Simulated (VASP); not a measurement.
# EuAsO3 (Pm-3m) in VASP: single point with r2SCAN

Aim: the single point of EuAsO3 with r2SCAN.

Program: VASP 6.6.1. These are calculated values, not measurements. Logs are shortened: lines on timing, memory, paths and dates and some standing lists are left out, and cuts for length are marked.

## (1) The cell of the first run

Symmetry: Pm-3m, No. 221, cubic system. Conventional cell: a = 3.998 Å, b = 3.998 Å, c = 3.998 Å, α = 90.00°, β = 90.00°, γ = 90.00°. Eu (site symmetry m-3m) has 12 O at 2.83 Å and 8 As at 3.46 Å within 3.7 Å. As (site symmetry m-3m) has 6 O at 2.00 Å within 2.6 Å. O (site symmetry 4/mmm) has 2 As at 2.00 Å within 2.6 Å.

## (2) Single point, r2SCAN, collinear spin, ferromagnetic start

The input, POSCAR:

```
EuAsO3
1.0
    3.9984520000      0.0000000000      0.0000000000
    0.0000000000      3.9984520000      0.0000000000
    0.0000000000      0.0000000000      3.9984520000
Eu As O
1 1 3
Direct
    0.0000000000      0.0000000000      0.0000000000
    0.5000000000      0.5000000000      0.5000000000
    0.5000000000      0.5000000000      0.0000000000
    0.0000000000      0.5000000000      0.5000000000
    0.5000000000      0.0000000000      0.5000000000
```

The input, INCAR.step1:

```
PREC = Accurate
ENCUT = 800
ISMEAR = -1
SIGMA = 0.05
LREAL = F
LASPH = T
NELM = 200
ISPIN = 2
MAGMOM = 4.9 0 0 0 0
LMAXMIX = 6
NBANDS = 32
GGA = PE
ALGO = Normal
EDIFF = 1E-5
LWAVE = T
LCHARG = F
GGA_COMPAT = F
```

The input, INCAR.step2:

```
PREC = Accurate
ENCUT = 800
EDIFF = 1E-6
ISMEAR = -1
SIGMA = 0.05
LREAL = F
LASPH = T
NELM = 200
ALGO = Normal
ISIF = 2
LWAVE = F
LCHARG = F
ISPIN = 2
MAGMOM = 4.9 0 0 0 0
LORBIT = 11
LMAXMIX = 6
METAGGA = R2SCAN
LMIXTAU = T
NBANDS = 32
ISTART = 1
GGA_COMPAT = F
```

The input, KPOINTS:

```
Automatic mesh
0
Gamma
  6 6 6
```

Potentials or basis: VASP PAW PBE potentials, release 64 (Eu, As, O).

Run with:

```bash
$ cat potpaw_PBE.64/Eu/POTCAR potpaw_PBE.64/As/POTCAR potpaw_PBE.64/O/POTCAR > POTCAR
$ cp INCAR.step1 INCAR
$ mpirun -np 1 vasp_std > vasp.out
$ cp INCAR.step2 INCAR
$ mpirun -np 1 vasp_std > vasp.out
```

OUTCAR:

```text
PREC = Accurate
   ENCUT = 800
   EDIFF = 1E-6
   ISMEAR = -1
   LREAL = F
   LASPH = T
   NELM = 200
   ISIF = 2
   ISPIN = 2
   LORBIT = 11
   METAGGA = R2SCAN
   ISTART = 1

 ion  position               nearest neighbor table
   1  0.000  0.000  0.000-
   2  0.500  0.500  0.500-   3 2.00   4 2.00   5 2.00   3 2.00   5 2.00   4 2.00
   3  0.500  0.500  0.000-   2 2.00   2 2.00
   4  0.000  0.500  0.500-   2 2.00   2 2.00
   5  0.500  0.000  0.500-   2 2.00   2 2.00

  LATTYP: Found a simple cubic cell.
 ALAT       =     3.9984520000

  Lattice vectors:

 A1 = (   3.9984520000,   0.0000000000,   0.0000000000)
 A2 = (   0.0000000000,   3.9984520000,   0.0000000000)
 A3 = (   0.0000000000,   0.0000000000,   3.9984520000)

Analysis of symmetry for initial positions (statically):
=====================================================================
 Subroutine PRICEL returns:
 Original cell was already a primitive cell.

 Routine SETGRP: Setting up the symmetry group for a
 simple cubic supercell.

 Subroutine GETGRP returns: Found 48 space group operations
 (whereof 48 operations were pure point group operations)
 out of a pool of 48 trial point group operations.

The static configuration has the point symmetry O_h .

Analysis of symmetry for dynamics (positions and initial velocities):
=====================================================================
 Subroutine PRICEL returns:
 Original cell was already a primitive cell.

 Routine SETGRP: Setting up the symmetry group for a
 simple cubic supercell.

 Subroutine GETGRP returns: Found 48 space group operations
 (whereof 48 operations were pure point group operations)
 out of a pool of 48 trial point group operations.

The dynamic configuration has the point symmetry O_h .

Analysis of structural, dynamic, and magnetic symmetry:
=====================================================================
 Subroutine PRICEL returns:
 Original cell was already a primitive cell.

 Routine SETGRP: Setting up the symmetry group for a
 simple cubic supercell.

 Subroutine GETGRP returns: Found 48 space group operations
 (whereof 48 operations were pure point group operations)
 out of a pool of 48 trial point group operations.

The overall configuration has the point symmetry O_h .

 Subroutine INISYM returns: Found 48 space group operations
 (whereof 48 operations are pure point group operations),
 and found     1 'primitive' translations

----------------------------------------------------------------------------------------

                                     Primitive cell

  volume of cell :      63.9257

  direct lattice vectors                    reciprocal lattice vectors
     3.998452000  0.000000000  0.000000000     0.250096787  0.000000000  0.000000000
     0.000000000  3.998452000  0.000000000     0.000000000  0.250096787  0.000000000
     0.000000000  0.000000000  3.998452000     0.000000000  0.000000000  0.250096787

  length of vectors
     3.998452000  3.998452000  3.998452000     0.250096787  0.250096787  0.250096787

  position of ions in fractional coordinates (direct lattice)
     0.000000000  0.000000000  0.000000000
     0.500000000  0.500000000  0.500000000
     0.500000000  0.500000000  0.000000000
     0.000000000  0.500000000  0.500000000
     0.500000000  0.000000000  0.500000000

  ion indices of the primitive-cell ions
   primitive index   ion index
                 1           1
                 2           2
                 3           3
                 4           4
                 5           5

----------------------------------------------------------------------------------------

 KPOINTS: Automatic mesh

Automatic generation of k-mesh.
 Grid dimensions read from file:
 generate k-points for:    6    6    6

 Generating k-lattice:

  Cartesian coordinates                     Fractional coordinates (reciprocal lattice)
     0.041682798  0.000000000  0.000000000     0.166666667  0.000000000  0.000000000
     0.000000000  0.041682798  0.000000000     0.000000000  0.166666667  0.000000000
     0.000000000  0.000000000  0.041682798     0.000000000  0.000000000  0.166666667

  Length of vectors
     0.041682798  0.041682798  0.041682798

  Shift w.r.t. Gamma in fractional coordinates (k-lattice)
     0.000000000  0.000000000  0.000000000

 Subroutine IBZKPT returns following result:
 ===========================================

 Found     20 irreducible k-points:

 Following reciprocal coordinates:
            Coordinates               Weight
  0.000000  0.000000  0.000000      1.000000
  0.166667  0.000000  0.000000      6.000000
  0.333333  0.000000  0.000000      6.000000
  0.500000  0.000000  0.000000      3.000000
  0.166667  0.166667  0.000000     12.000000
  0.333333  0.166667  0.000000     24.000000
[... 12 lines left out ...]
  0.500000  0.500000  0.333333      6.000000
  0.500000  0.500000  0.500000      1.000000
   k-points           NKPTS =     20   k-points in BZ     NKDIM =     20   number of bands    NBANDS=     32
   number of dos      NEDOS =    301   number of ions     NIONS =      5
   total plane-waves  NPLWV =  64000
   dimension x,y,z NGX =    40 NGY =   40 NGZ =   40
   dimension x,y,z NGXF=    80 NGYF=   80 NGZF=   80
   ions per type =               1   1   3
   NGX,Y,Z   is equivalent  to a cutoff of  16.63, 16.63, 16.63 a.u.
   NGXF,Y,Z  is equivalent  to a cutoff of  33.26, 33.26, 33.26 a.u.
 SYSTEM =  unknown system
   PREC   = accura    normal or accurate (medium, high low for compatibility)
   ISTART =      1    job   : 0-new  1-cont  2-samecut
   ICHARG =      0    charge: 1-file 2-atom 10-const
   ISPIN  =      2    spin polarized calculation?
   LNONCOLLINEAR =      F non collinear calculations
   LSORBIT =      F    spin-orbit coupling
   LASPH  =      T    aspherical Exc in radial PAW
   ENCUT  =  800.0 eV  58.80 Ry    7.67 a.u.   9.22  9.22  9.22*2*pi/ulx,y,z
   NELM   =    200;   NELMIN=  2; NELMDL=  0     # of ELM steps
   EDIFF  = 0.1E-05   stopping-criterion for ELM
   LREAL  =      F    real-space projection
   EDIFFG = 0.1E-04   stopping-criterion for IOM
   NSW    =      0    number of steps for IOM
   IBRION =     -1    ionic relax: 0-MD 1-quasi-New 2-CG
   NFREE  =      0    steps in history (QN), initial steepest desc. (CG)
   ISIF   =      2    stress and relaxation
   ISYM   =      2    0-nonsym 1-usesym 2-fastsym
   POTIM  = 0.5000    time-step for ionic-motion
   TEBEG  =    0.0;   TEEND  =   0.0 temperature during run
   PSTRESS=    0.0 pullay stress
   NELECT =      40.0000    total number of electrons
   NUPDOWN=      -1.0000    fix difference up-down
   EMIN   =  10.00;   EMAX   =-10.00  energy-range for DOS
   EFERMI =   0.00;   METHOD = LEGACY
   ISMEAR =    -1;   SIGMA  =   0.05  broadening in eV -4-tet -1-fermi 0-gaus
   EFERMI_NEDOS =   21; number of points for ismear=-14 and -15
   IALGO  =     38    algorithm
   IMIX   =      4    mixing-type and parameters
     AMIX     =   0.40;   BMIX     =  1.00
     AMIX_MAG =   1.60;   BMIX_MAG =  1.00
  volume/ion in A,a.u.               =      12.79        86.28
  Fermi-wavevector in a.u.,A,eV,Ry     =   1.400241  2.646073 26.676620  1.960676
  Thomas-Fermi vector in A             =   2.523221
   LORBIT       =     11    0 simple, 1 ext, 2 COOP (PROOUT), +10 PAW based schemes
   METAGGA = R2SCAN    functional components
   LHFCALC =     F    Hartree Fock is set to
   AEXX    =    0.0000 exact exchange contribution
   IVDW    =     0    specifies the selected vdW correction
   LEPSILON=     F    determine dielectric tensor
   LRPA    =     F    only Hartree local field effects (RPA)
 spin polarized calculation
  energy-cutoff  :      800.00
  volume of cell :       63.93
 maximum number of plane-waves:      3328
 NGX is ok and might be reduce to    40
   NGX = 19   NGY = 19   NGZ = 19

 number of electron      40.0000002 magnetization       6.7194692

 Free energy of the ion-electron system (eV)
  ---------------------------------------------------
  ext. energy  EPLUGINS =         0.00000000
  ---------------------------------------------------
  free energy    TOTEN  =       -82.44551786 eV

  energy without entropy =      -82.39977795  energy(sigma->0) =      -82.42264790

 E-fermi :   5.3837     XC(G=0): -11.8090

 val. band max:        5.3802856510   @ k =   0.5000   0.1667   0.1667
 cond. band min:       5.4338025804   @ k =   0.5000   0.1667   0.1667
 fundamental gap:      0.0535169293
 Fermi energy:         5.3837220841

 spin component 1

 k-point     1 :       0.0000    0.0000    0.0000
  band No.  band energies     occupation
      1     -37.4375      1.00000
      2     -16.8025      1.00000
      3     -15.4815      1.00000
      4     -15.4815      1.00000
      5     -15.4815      1.00000
      6     -14.0979      1.00000
[... 24 lines left out ...]
     31      14.9590      0.00000
     32      14.9590      0.00000

 k-point     2 :       0.1667    0.0000    0.0000
  band No.  band energies     occupation
      1     -37.4353      1.00000
      2     -16.8248      1.00000
      3     -15.4732      1.00000
      4     -15.4732      1.00000
      5     -15.4353      1.00000
      6     -14.1653      1.00000
[... 24 lines left out ...]
     31      13.9355      0.00000
     32      14.8125      0.00000
[... 593 lines left out ...]
     31      11.3770      0.00000
     32      11.6257      0.00000

 k-point    20 :       0.5000    0.5000    0.5000
  band No.  band energies     occupation
      1     -37.4128      1.00000
      2     -15.6269      1.00000
      3     -15.6269      1.00000
      4     -15.6269      1.00000
      5     -14.9373      1.00000
      6     -14.9373      1.00000
[... 24 lines left out ...]
     31      11.2557      0.00000
     32      11.2557      0.00000
 Fermi energy:         5.3837220841

 spin component 2

 k-point     1 :       0.0000    0.0000    0.0000
  band No.  band energies     occupation
      1     -33.8281      1.00000
      2     -16.8111      1.00000
      3     -14.1429      1.00000
      4     -14.1429      1.00000
      5     -12.9900      1.00000
      6     -12.9900      1.00000
[... 24 lines left out ...]
     31      14.9666      0.00000
     32      14.9666      0.00000

 k-point     2 :       0.1667    0.0000    0.0000
  band No.  band energies     occupation
      1     -33.8246      1.00000
      2     -16.7482      1.00000
      3     -14.4086      1.00000
      4     -14.1353      1.00000
      5     -12.9761      1.00000
      6     -12.9761      1.00000
[... 24 lines left out ...]
     31      13.9405      0.00000
     32      14.8588      0.00000
[... 593 lines left out ...]
     31      12.2656      0.00000
     32      12.8007      0.00000

 k-point    20 :       0.5000    0.5000    0.5000
  band No.  band energies     occupation
      1     -33.7897      1.00000
      2     -14.9765      1.00000
      3     -14.9765      1.00000
      4     -14.9765      1.00000
      5     -13.1928      1.00000
      6     -13.1928      1.00000
[... 24 lines left out ...]
     31      12.6662      0.00000
     32      12.6662      0.00000

------------------------ aborting loop because EDIFF is reached ----------------------------------------

  FORCE on cell =-STRESS in cart. coord.  units (eV):
  Direction    XX          YY          ZZ          XY          YZ          ZX
  --------------------------------------------------------------------------------------
  -------------------------------------------------------------------------------------
  Total       -1.8355951     -1.8355951     -1.8355951      0.0000000     -0.0000000      0.0000000
  in kB      -46.0057188    -46.0057188    -46.0057188      0.0000000     -0.0000000      0.0000000
  external PRESSURE =     -46.0057188 kB  Pullay stress =       0.0000000 kB

 VOLUME and BASIS-vectors are now :
 -----------------------------------------------------------------------------
  energy-cutoff  :      800.00
  volume of cell :       63.93
      direct lattice vectors                 reciprocal lattice vectors
     3.998452000  0.000000000  0.000000000     0.250096787  0.000000000  0.000000000
     0.000000000  3.998452000  0.000000000     0.000000000  0.250096787  0.000000000
     0.000000000  0.000000000  3.998452000     0.000000000  0.000000000  0.250096787

 POSITION                                       TOTAL-FORCE (eV/Angst)
 -----------------------------------------------------------------------------------
      0.00000      0.00000      0.00000         0.000000      0.000000      0.000000
      1.99923      1.99923      1.99923         0.000000      0.000000      0.000000
      1.99923      1.99923      0.00000         0.000000      0.000000      0.000000
      0.00000      1.99923      1.99923         0.000000      0.000000      0.000000
      1.99923      0.00000      1.99923         0.000000      0.000000      0.000000
 -----------------------------------------------------------------------------------
    total drift:                               -0.000000     -0.000000     -0.000000

  FREE ENERGIE OF THE ION-ELECTRON SYSTEM (eV)
  ---------------------------------------------------
  free  energy   TOTEN  =       -82.4455178617 eV

  energy  without entropy=      -82.3997779468  energy(sigma->0) =      -82.42264790

 total charge

# of ion       s       p       d       f       tot
--------------------------------------------------
    1        2.023   5.799   0.206   6.635  14.662
    2        1.340   1.012   0.216   0.000   2.567
    3        1.577   3.443   0.000   0.000   5.020
    4        1.577   3.443   0.000   0.000   5.020
    5        1.577   3.443   0.000   0.000   5.020
--------------------------------------------------
tot          8.093  17.139   0.422   6.635  32.289

 magnetization (x)

# of ion       s       p       d       f       tot
--------------------------------------------------
    1       -0.029  -0.197   0.032   6.600   6.406
    2       -0.001   0.002   0.000   0.000   0.001
    3       -0.000  -0.022   0.000   0.000  -0.022
    4       -0.000  -0.022   0.000   0.000  -0.022
    5       -0.000  -0.022   0.000   0.000  -0.022
--------------------------------------------------
tot         -0.031  -0.261   0.032   6.600   6.341
```

Run time: 7.3 min. Hardware: 1 thread of AMD EPYC 9R45 (Zen 5), shared host; peak memory 0.38 GiB.

What came out:

- Free energy: -82.4455 eV
- Pressure: -4.6 GPa
- Net moment: 6.72 μB per cell
- Site moments: Eu +6.41; As +0.00; O -0.02 μB
- Valence electrons inside the program's atomic spheres: Eu 14.66; As 2.57; O 5.02

Caveat: the cell stands under tension; the PAW data sets were made with another functional, which shifts forces and pressure a little; spin-orbit coupling is left out, which moves the levels of the heavy elements; a cell with one magnetic atom can't hold antiferromagnetic order, which such compounds often take; semilocal functionals describe open f shells poorly, which spoils levels, moments and volumes.
